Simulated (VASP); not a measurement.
Set up this calculation in VASP 6.6.1, as the native input.

| Item | Value |
| --- | --- |
| Task | md scan |
| Functional | PBE |
| Potentials or basis | VASP PAW PBE potentials, release 64 (Ca_pv, O) |
| Cutoff | 520 eV |
| k mesh | 6 × 6 × 6 |
| Occupations | gaussian, width 0.03 eV |
| Spin | no spin polarisation |
| Mode name | optical mode at Gamma along x |
| Step ang | 0.02 |
| Start ang | -0.08 |
| Mode mass amu | 11.4344 |
| Ladder | scan |
| Ladder role | base |
| Further INCAR settings | ALGO = Normal; EDIFF = 1e-07; ISYM = 0; IBRION = 0; POTIM = 1; NSW = 9 |

The structure of CaO lies in POSCAR:

```
CaO
1.0
    0.0000000000      2.4035556960      2.4035556960
    2.4035556960      0.0000000000      2.4035556960
    2.4035556960      2.4035556960      0.0000000000
Ca O
1 1
Direct
    0.0047480345     -0.0047480345     -0.0047480345
    0.4881060237      0.5118939763      0.5118939763

    0.0057060827   0.0000000000   0.0000000000
   -0.0142939173   0.0000000000   0.0000000000
```

The cell is a database's computed one.

The input as run:

INCAR

```
ALGO     = Normal         # electronic algorithm
EDIFF    = 1E-7           # SCF threshold, eV
ENCUT    = 520            # plane-wave cutoff, eV
GGA      = PE             # functional
IBRION   = 0              # ionic algorithm
ISMEAR   = 0              # smearing method
ISYM     = 0            
KPAR     = 2            
LASPH    = True           # aspherical terms in the spheres
LCHARG   = False          # write CHGCAR
LREAL    = False          # projectors in reciprocal space
LWAVE    = False          # write WAVECAR
NELMIN   = 4            
NSW      = 9              # ionic steps
POTIM    = 1              # step
PREC     = Accurate       # precision mode
SIGMA    = 0.03           # smearing width, eV
SMASS    = -2
```

KPOINTS

```
Automatic mesh
0
Gamma
  6 6 6
  0 0 0
```

Potentials or basis: VASP PAW PBE potentials, release 64 (Ca_pv, O).

Command:

```sh
$ cat potpaw_PBE.64/Ca_pv/POTCAR potpaw_PBE.64/O/POTCAR > POTCAR
$ mpirun -np 2 vasp_std > vasp.out
```

Wall time 49 s on 2 MPI ranks on AMD EPYC 9R45 96-Core Processor (Zen 5), on a shared host, peak memory 0.2 GiB a rank.
